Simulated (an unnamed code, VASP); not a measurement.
# Cd6Te6NO: VASP beside the unnamed code

One calculation is typed for both programs; each brings its own data sets and cutoff. How far apart do they land?

Calculated with the unnamed code; plane waves, with VASP 6.6.1 beside it; single point at RPBE.

The database entry behind the starting cell differs from later determinations by our own check (an axis about 1.1 % short against later determinations), so it need not match the best structure at ambient conditions.

## Step 1: Set-up

The cell holds 14 atoms: 6 Cd, 6 Te, 1 N and 1 O. Its edges and angles: a = 9.065 Å, b = 6.410 Å, c = 22.533 Å, α = 90.0°, β = 90.0°, γ = 90.0°. It derives from CdTe. NO (flat) over a top site of the (1 1 0) slab of CdTe, cut from the database cell (so at first; earlier steps may have moved the atoms). Vacuum lies along c.

As a file:

```cif
data_structure
_symmetry_space_group_name_H-M 'P 1'
_symmetry_Int_Tables_number 1
_cell_length_a 9.0651
_cell_length_b 6.4100
_cell_length_c 22.5326
_cell_angle_alpha 90.000
_cell_angle_beta 90.000
_cell_angle_gamma 90.000
_cell_volume 1309.31
loop_
_atom_site_label
_atom_site_type_symbol
_atom_site_fract_x
_atom_site_fract_y
_atom_site_fract_z
_atom_site_occupancy
Cd1 Cd 0.25000 0.50000 0.33285 1
Cd2 Cd 0.75000 0.50000 0.33285 1
Cd3 Cd 0.50196 0.06833 0.44744 1
Cd4 Cd 0.00081 0.04108 0.44359 1
Cd5 Cd 0.75292 0.47109 0.51123 1
Cd6 Cd 0.25895 0.47395 0.51053 1
Te7 Te 0.50000 0.25000 0.33285 1
Te8 Te 0.00000 0.25000 0.33285 1
Te9 Te 0.74604 0.79263 0.42766 1
Te10 Te 0.25699 0.79454 0.42713 1
Te11 Te 0.00678 0.26638 0.54951 1
Te12 Te 0.50467 0.27102 0.55704 1
N13 N 0.98332 0.26991 0.68054 1
O14 O 0.87670 0.35662 0.69758 1
```

## Step 2: unnamed code: single point, RPBE

The unnamed code runs on its default PAW (the set named soft_2) files.

With cell and atoms fixed, the geometry can't cause a difference; cores, projectors, grids and the points listed under the comparison can.

input.yaml

```yaml
crystal:
  lattice:
    - [9.0651089348, 0.0, 0.0]
    - [0.0, 6.41, 0.0]
    - [0.0, 0.0, 22.5325544674]
  atoms:
    - { symbol: Cd, position: [0.25, 0.5, 0.33285174] }
    - { symbol: Cd, position: [0.75, 0.5, 0.33285174] }
    - { symbol: Cd, position: [0.5019629205, 0.0683259533, 0.4474396648] }
    - { symbol: Cd, position: [0.0008136558, 0.0410779328, 0.4435895657] }
    - { symbol: Cd, position: [0.7529169497, 0.4710931432, 0.5112273999] }
    - { symbol: Cd, position: [0.2589493359, 0.4739462176, 0.510526134] }
    - { symbol: Te, position: [0.5, 0.25, 0.33285174] }
    - { symbol: Te, position: [0.0, 0.25, 0.33285174] }
    - { symbol: Te, position: [0.7460398354, 0.7926282229, 0.4276643228] }
    - { symbol: Te, position: [0.2569873079, 0.7945423392, 0.4271310523] }
    - { symbol: Te, position: [0.0067803418, 0.2663849002, 0.5495105696] }
    - { symbol: Te, position: [0.5046665294, 0.2710181982, 0.5570422332] }
    - { symbol: "N", position: [0.9833210502, 0.2699061973, 0.6805399397], spin: 0.6 }
    - { symbol: O, position: [0.8767004973, 0.3566240109, 0.6975822036], spin: 0.6 }
hamiltonian:
  xc: rpbe
  pseudopotentials: { kind: paw }
magnetization:
  spin_polarized: true
kpoints:
  mp_grid: { grid: [2, 3, 1] }
scf:
  occupations: { method: gaussian, width: 0.05 }
  n_extra_bands: 9
efield:
  axis: 3
  dipole_correction: true
  ramp_width: 0.04
output:
  forces: true
  eigenvalues: true
  write_density: true
  write_potential: true
  elf: true
  volumetric_format: npy
```

Run with:

```sh
$ dft run input.yaml --threads 4 --pin off --max-ram 9216MiB --backend cpu --events-out ev --progress --plain --runs-dir out
```

Numbers of over 12 decimals in the logs are rounded to 6 here.

Log:

```text
Warning: the band count 123 (scf.n_extra_bands) hosts the net moment |M| = 1.2000 μB (N_el = 227) but caps the reachable moment at 2·n_bands − N_el = 19.0000 μB, below the 137 bands that the automatic rule leaves for it — a moment growing past the seed, or the majority channel's smearing tail, pins there with fewer empty majority states than that count leaves; raise or omit scf.n_extra_bands unless the cap is intended
scf.n_extra_bands = 9 over 114 filled bands (N_el = 227.0): the run solves 123 bands
Engine: dft, aarch64-unknown-linux-gnu
Pseudopotentials: kind: paw
Pseudopotential: Cd, paw, valence charge 20, recommended cutoff 420 eV (normal), Cd.paw
Pseudopotential: Te, paw, valence charge 16, recommended cutoff 420 eV (normal), Te.paw
Pseudopotential: N, paw, valence charge 5, recommended cutoff 420 eV (normal), N.paw
Pseudopotential: O, paw, valence charge 6, recommended cutoff 420 eV (normal), O.paw
Functional definition: RPBE
  parameter kappa = 0.804
  parameter beta = 0.066725
  exchange = rpbe_x(kappa = kappa, mu = beta*pi^2/3)
  correlation = pbe_c(beta = beta)
Crystal: 14 atoms, lattice volume = 1309.307 Å³
Basis set: ecut = 420 eV, 25641 PW (Γ), exchange–correlation on 128×90×320 points (8 copies of the dense FFT grid, shifted against one another)
Bands: 123, of which v1, the nominal top of the filled ones, is band 114 counted from 1 (113 counted from 0)
Symmetry: 1 space group operations
k-points: 4 of 6 (time reversal used)
Non-local potential: Cd, projectors of the file, l = 0: 3, l = 1: 2, l = 2: 2, l = 3: 1
Non-local potential: Te, projectors of the file, l = 0: 2, l = 1: 2, l = 2: 2, l = 3: 2
Non-local potential: N, projectors of the file, l = 0: 2, l = 1: 2, l = 2: 1
Non-local potential: O, projectors of the file, l = 0: 2, l = 1: 2, l = 2: 1
PAW form: soft (Blöchl's): semilocal exchange-correlation on the pseudo side does not see the compensation charge
PAW frozen core: Cd, regenerated for the run's functional, and the local potential with it (the file was generated under x = pbe(κ = 0.804, μ = 0.219515), c = pbe(β = 0.066725))
PAW frozen core: Te, regenerated for the run's functional, and the local potential with it (the file was generated under x = pbe(κ = 0.804, μ = 0.219515), c = pbe(β = 0.066725))
PAW frozen core: N, regenerated for the run's functional, and the local potential with it (the file was generated under x = pbe(κ = 0.804, μ = 0.219515), c = pbe(β = 0.066725))
PAW frozen core: O, regenerated for the run's functional, and the local potential with it (the file was generated under x = pbe(κ = 0.804, μ = 0.219515), c = pbe(β = 0.066725))
PAW one-centre angular grid: Cd, 590 points (default); XC on 64 Gauss nodes
PAW one-centre angular grid: Te, 590 points (default); XC on 64 Gauss nodes
PAW one-centre angular grid: N, 110 points (default); XC on 64 Gauss nodes
PAW one-centre angular grid: O, 110 points (default); XC on 64 Gauss nodes
Initial density: superposition of atomic densities (neutral atoms: chi_scale 0, normalization atom)
Starting moments: Σ|m| = 1.2 μB on 2 of 14 sites
Initial wavefunctions: pseudopotential atomic-orbital guess
Functional: x = rpbe, c = pbe(β = 0.066725)
SCF iter   1: F=—  HF=-92467.338209 eV  |F-HF|=—  |Δ(HF+E_count)|=         —  Δρ=1.20e-2 (↑1.20e-2 ↓1.06e-2)  dr2=9.18e0  dr2_m=3.57e-1  M=1.000 μB ∫|m|=1.257 μB  β_m=0.30  ethr=3.10e-3  p=0.000 e·Å  D=1.57e-6 V/Å  ΔV_dip=-0.00 eV  dr2_dipole=3.52e-1  V_vac-E_F(+/−)=5.32/5.32 eV  ⟨swp⟩=7.5  Hψ=4443  notcnv=0
efield: sawtooth ramp at fractional position 0.9952 (placed from the atoms, in the widest stretch of the axis that holds none; the zero of the levels goes with the place), width 0.0400; the density the first Hamiltonian is built on has a dipole p = 0.000 e·Å; the dipole correction subtracts the counter field D = 1.57e-6 V/Å, which shifts the + side's vacuum level by -0.00 eV against the − side's; the planar-averaged density in the ramp window peaks in size at 2.6e-6 e/Å³
preconditioner: auto → Resta (q_TF=auto, 2.037 Å⁻¹)  ε∞=2.7  [insulator: Δε(μ)=0.229 eV  Ē_g=8.485 eV  σ=0.050 eV  W_gap=1.00  n_scr=174 (ndim 8)  ℏωp=11.1 eV  f_vac=0.637  D(μ)=0.03/eV (n_scr^D=0)  ε∞_Penn≈2.7  vacuum switching on, ρ_ref=5.2e-3 e/Å³]
spin=Collinear: Resta preconditioning applied to the charge; magnetization (m = ρ↑ − ρ↓) channel mixes plain (no charge-response kernel on spin).
SCF iter   2: F=—  HF=-92465.650234 eV  |F-HF|=—  |Δ(HF+E_count)|=    1.69e0  Δρ=7.39e-3 (↑7.39e-3 ↓6.39e-3)  dr2=2.64e0  dr2_m=1.53e-1  M=0.992 μB ∫|m|=1.062 μB  β_m=0.30  ethr=3.10e-3  p=-0.370 e·Å  D=-5.11e-2 V/Å  ΔV_dip=1.15 eV  dr2_dipole=5.98e-2  V_vac-E_F(+/−)=4.79/3.64 eV  ⟨swp⟩=3.0  Hψ=1622  notcnv=0  defer=34  κ⁻¹=1.0e0(r=1)
SCF iter   3: F=—  HF=-92465.211173 eV  |F-HF|=—  |Δ(HF+E_count)|=   4.39e-1  Δρ=5.71e-3 (↑5.71e-3 ↓4.36e-3)  dr2=8.90e-1  dr2_m=1.15e-1  M=1.000 μB ∫|m|=1.105 μB  β_m=0.30  ethr=1.16e-3  p=-0.202 e·Å  D=-2.79e-2 V/Å  ΔV_dip=0.63 eV  dr2_dipole=1.67e-2  V_vac-E_F(+/−)=4.61/3.99 eV  ⟨swp⟩=3.0  Hψ=1325  notcnv=0  defer=31  κ⁻¹=2.0e-1(r=2)
[...]
SCF iter  14: F=—  HF=-92465.138817 eV  |F-HF|=—  |Δ(HF+E_count)|=   1.13e-4  Δρ=9.79e-5 (↑9.79e-5 ↓9.44e-6)  dr2=3.14e-5  dr2_m=3.10e-5  M=1.000 μB ∫|m|=1.063 μB  β_m=1.20  ethr=6.85e-9  p=-0.266 e·Å  D=-3.68e-2 V/Å  ΔV_dip=0.83 eV  dr2_dipole=2.96e-8  V_vac-E_F(+/−)=4.34/3.52 eV  ⟨swp⟩=3.0  Hψ=1530  notcnv=0  defer=24  κ⁻¹=9.7e-5(r=7)
SCF iter  15: F=—  HF=-92465.138849 eV  |F-HF|=—  |Δ(HF+E_count)|=   3.20e-5  Δρ=6.59e-5 (↑6.59e-5 ↓8.57e-6)  dr2=1.81e-5  dr2_m=1.31e-5  M=1.000 μB ∫|m|=1.063 μB  β_m=1.20  ethr=6.85e-9  p=-0.266 e·Å  D=-3.68e-2 V/Å  ΔV_dip=0.83 eV  dr2_dipole=4.36e-9  V_vac-E_F(+/−)=4.35/3.52 eV  ⟨swp⟩=2.5  Hψ=1449  notcnv=0  defer=24  κ⁻¹=5.6e-5(r=8)
SCF iter  16: F=—  HF=-92465.138872 eV  |F-HF|=—  |Δ(HF+E_count)|=   2.29e-5  Δρ=2.79e-5 (↑2.79e-5 ↓8.12e-6)  dr2=6.30e-6  dr2_m=2.08e-6  M=1.000 μB ∫|m|=1.063 μB  β_m=1.20  ethr=6.85e-9  p=-0.267 e·Å  D=-3.68e-2 V/Å  ΔV_dip=0.83 eV  dr2_dipole=5.91e-9  V_vac-E_F(+/−)=4.35/3.51 eV  ⟨swp⟩=2.5  Hψ=1484  notcnv=0  defer=24  κ⁻¹=3.0e-4(r=8)
SCF iter  17: F=—  HF=-92465.138885 eV  |F-HF|=—  |Δ(HF+E_count)|=   1.37e-5  Δρ=8.92e-6 (↑8.92e-6 ↓5.78e-6)  dr2=1.41e-6  dr2_m=2.29e-7  M=1.000 μB ∫|m|=1.063 μB  β_m=1.20  ethr=2.77e-9  p=-0.267 e·Å  D=-3.69e-2 V/Å  ΔV_dip=0.83 eV  dr2_dipole=7.11e-8  V_vac-E_F(+/−)=4.34/3.51 eV  ⟨swp⟩=3.0  Hψ=1560  notcnv=0  defer=24  κ⁻¹=9.1e-4(r=8)
SCF iter  18: F=—  HF=-92465.138875 eV  |F-HF|=—  |Δ(HF+E_count)|=   1.05e-5  Δρ=2.84e-6 (↑2.45e-6 ↓2.84e-6)  dr2=2.62e-7  dr2_m=6.37e-9  M=1.000 μB ∫|m|=1.063 μB  β_m=1.20  ethr=6.21e-10  p=-0.266 e·Å  D=-3.68e-2 V/Å  ΔV_dip=0.83 eV  dr2_dipole=8.88e-11  V_vac-E_F(+/−)=4.34/3.51 eV  ⟨swp⟩=3.0  Hψ=1559  notcnv=0  defer=24  κ⁻¹=2.6e-4(r=8)
SCF iter  19: F=-92465.138876 eV  HF=-92465.138876 eV  |F-HF|=1.96e-7  |Δ(HF+E_count)|=   7.16e-7  Δρ=1.59e-6 (↑1.59e-6 ↓1.35e-6)  dr2=9.21e-8  dr2_m=1.38e-9  M=1.000 μB ∫|m|=1.063 μB  ethr=4.41e-11  p=-0.266 e·Å  D=-3.68e-2 V/Å  ΔV_dip=0.83 eV  dr2_dipole=2.49e-11  V_vac-E_F(+/−)=4.34/3.51 eV  ⟨swp⟩=17.4  Hψ=7690  notcnv=0
SCF 1 converged in 19 iterations: F = -92465.138876 eV  dr2 = 9.21e-8
  greatest PAW one-centre occupation: 1.000 electrons in one spin orbital (limit 2), on the Cd atom at site 3 (counted from 0), in its partial waves of l = 0
WARN: The output density's exchange-correlation potential varies sharply where the density is thin. Do not read a vacuum level from v_tot or v_xc, or from such a field of the output density. On a cell that repeats whose density bears no net charge and no dipole along the vacuum's axis use v_es (v_loc + v_h of the components); under efield.dipole_correction with no amplitude use v_es + v_field, which holds any externa [...]
this state was not tested for a lower state beside it, because the mixer in use, unlike msr1, does not test its closes by its own steps (another_mixer; see scf.mixing.algorithm and scf.lower_state_search)
SCF converged after 19 iterations
Magnetization: 0.9997 μB (113.9999 up, 113.0001 down)
Absolute magnetization: 1.0657 μB (∫|ρ↑−ρ↓|, with the PAW one-centre terms)
Spin contamination: 0.0035 ħ² per cell (⟨S²⟩ above its minimum at these occupations)
Per-site moments (μB) at R_I (Å): [(0.00011553, 1.144940), (0.000295081, 1.144940), (0.000105819, 1.151143), (0.000491004, 1.150933), (4.871064882889018e-5, 1.149233), (0.000789357, 1.148508), (0.000246454, 1.144940), (-0.000979685, 1.144940), (0.000166587, 1.151832), (0.000155709, 1.148682), (-0.00482507, 1.149233), (0.000298094, 1.148508), (0.249420, 0.486438), (0.183864, 0.486438)]
Free energy (F): -92465.138876 eV
Harris-Foulkes:  -92465.138876 eV  (|F-HF|=1.96e-7)
Internal energy: -92465.138407 eV  (E = F + TS)
E sigma→0 (E₀):  -92465.138641 eV
Entropy (-TS):   -0.000469 eV (-0.034 meV/atom)
Fermi energy:    0.123083 eV
Dipole field:    D = -0.036824 V/Å  (p = -0.266450 e·Å, saw-weighted, corrected)
Work function:   Φ+ = 4.3444 eV   Φ− = 3.5146 eV
Levels:          The Fermi level and band energies are counted from a zero that moves with the ramp; work functions are not
--- Per-component energies (eV) ---
  E_band       = -6677.163775
  E_kinetic    = 4404.326672
  E_local      = -170996.347286  (includes V_loc(G=0)·N_el)
  E_nonlocal   = -1579.463063
  E_hartree    = 84595.594611
  E_xc         = -1936.790650
  E_vxc        = -2113.600007  (∫ρ·V_xc dr)
  E_paw        = -52863.797081  (= ΣΔE_a)
  E_vpaw       = -5570.210407  (= ΣTr[D̂ρ^β])
  E_aug_tail   = 0.001449  (compensation charges beyond the density's cutoff)
  E_efield     = 0.004906  (sawtooth field / dipole correction)
  E_vefield    = -13.069951  (∫n·V_field dr)
  E_ewald      = 45912.278211
  E_core_change = -0.946176  (= ΣΔE_core)
  E_smearing   = -0.000469  (= −TS)
  E_closure    = 0.000000  (closes the sum)
  Σ components = -92465.138876   (vs F -92465.138876, Δ=0.00e0)
--- Forces (eV/Å), atoms counted from 1 ---
  atom   1  Cd    -0.01388619    -0.15365766     0.35525704
  atom   2  Cd     0.00569013    -0.15296265     0.35272816
  atom   3  Cd     0.00383066    -0.01513525     0.04913678
  atom   4  Cd     0.00783499     0.04131160     0.07296321
  atom   5  Cd     0.01439207     0.07472671     0.11759512
  atom   6  Cd    -0.01992095     0.07302581     0.13385758
  atom   7  Te     0.01510924     0.02342994    -0.83315902
  atom   8  Te     0.00881311     0.10867403    -0.91609242
  atom   9  Te     0.00008742     0.01499436    -0.01756801
  atom  10  Te     0.00149247     0.02628522    -0.02840827
  atom  11  Te     0.00431372    -0.02214899     0.16514470
  atom  12  Te     0.00803784    -0.02579726     0.28229243
  atom  13  N     -0.63008563     0.35908356     0.43666215
  atom  14  O      0.59427256    -0.35176493    -0.17043528
  max |Σ_I F_I| component: 6.45e-5 eV/Å
--- Band table (eV; the first three rows and the last of 8) ---
  k-point 0 ↑: bands = [... 110 lower, -1.6038, -1.5921, -1.0301, 0.0173, 0.2017, 0.5212, 0.7827, 1.4036, ... 5 higher]
  k-point 1 ↑: bands = [... 110 lower, -1.5818, -1.5572, -1.4309, 0.0244, 0.4670, 0.5999, 0.7374, 1.3755, ... 5 higher]
  k-point 2 ↑: bands = [... 110 lower, -1.7896, -1.6922, -1.5952, 0.0175, 0.4296, 0.8609, 0.9098, 1.7045, ... 5 higher]
  k-point 3 ↓: bands = [... 110 lower, -1.7699, -1.6387, -1.5776, 0.8053, 0.9207, 0.9309, 1.7638, 1.8409, ... 5 higher]
```

Run time: 77 s. Hardware: 4 threads of Arm Neoverse V1, shared host; peak memory 3.7 GiB; 5 min of CPU time.

[end of part 1 of 2]

[Lines on the potential files, build, host, timing and source positions are cut from VASP's logs without a mark.]

[Logs are printed without paths, hosts, clocks, repeated set-up lines and the standing remarks that a program may print on its own settings, such as how far it seeks lower states.]

[Hosts, paths, dates, database ids (printed as entryN), source tags and the programs' standing remarks are cut or masked in the printed files.]
